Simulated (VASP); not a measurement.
Set up this calculation in VASP 6.6.1, as the native input.

| Property | Result |
| --- | --- |
| Task | single point |
| Functional | PBEsol |
| Potentials or basis | VASP PAW PBE potentials, release 64 (Mg, Zn) |
| Cutoff | 520 eV |
| k mesh | 5 × 5 × 5 |
| Occupations | fermi-dirac, width 0.15 eV |
| Spin | no spin polarisation |
| Dipole correction | no |
| Further INCAR settings | ALGO = Normal; EDIFF = 1e-06; NBANDS = 27 |

The structure of MgZn3 lies in POSCAR:

```
MgZn3
1.0
    3.9662860000      0.0000000000      0.0000000000
    0.0000000000      3.9662860000      0.0000000000
    0.0000000000      0.0000000000      3.9662860000
Mg Zn
1 3
Direct
    0.0000000000      0.0000000000      0.0000000000
    0.5000000000      0.5000000000      0.0000000000
    0.5000000000      0.0000000000      0.5000000000
    0.0000000000      0.5000000000      0.5000000000
```

The cell comes from a database or a generator and needn't be the stable form of this composition.

The input as run:

INCAR

```
SYSTEM = MgZn3
PREC = Accurate
ENCUT = 520
EDIFF = 1E-6
ISMEAR = -1
SIGMA = 0.15
LREAL = .FALSE.
LASPH = .TRUE.
NELM = 100
ALGO = Normal
ISIF = 2
LWAVE = .FALSE.
LCHARG = .TRUE.
GGA = PS
LELF = .TRUE.
LVHAR = .TRUE.
NBANDS = 27
```

KPOINTS

```
regular mesh
0
G
  5 5 5
  0 0 0
```

Potentials or basis: VASP PAW PBE potentials, release 64 (Mg, Zn).

Run with:

```bash
$ cat potpaw_PBE.64/Mg/POTCAR potpaw_PBE.64/Zn/POTCAR > POTCAR
$ mpirun -np 1 vasp_std > vasp.out
```

Results of the run:

| Property | Result |
| --- | --- |
| Pressure | 0.0 GPa |
| Band gap on the k mesh | none (metal or under the smearing width) |

Caveat: the PAW data sets were made with another functional, which shifts forces and pressure a little.

Wall time 9 s on 1 thread of AMD EPYC 9R45 96-Core Processor (Zen 5), on a shared host, peak memory 0.14 GiB.
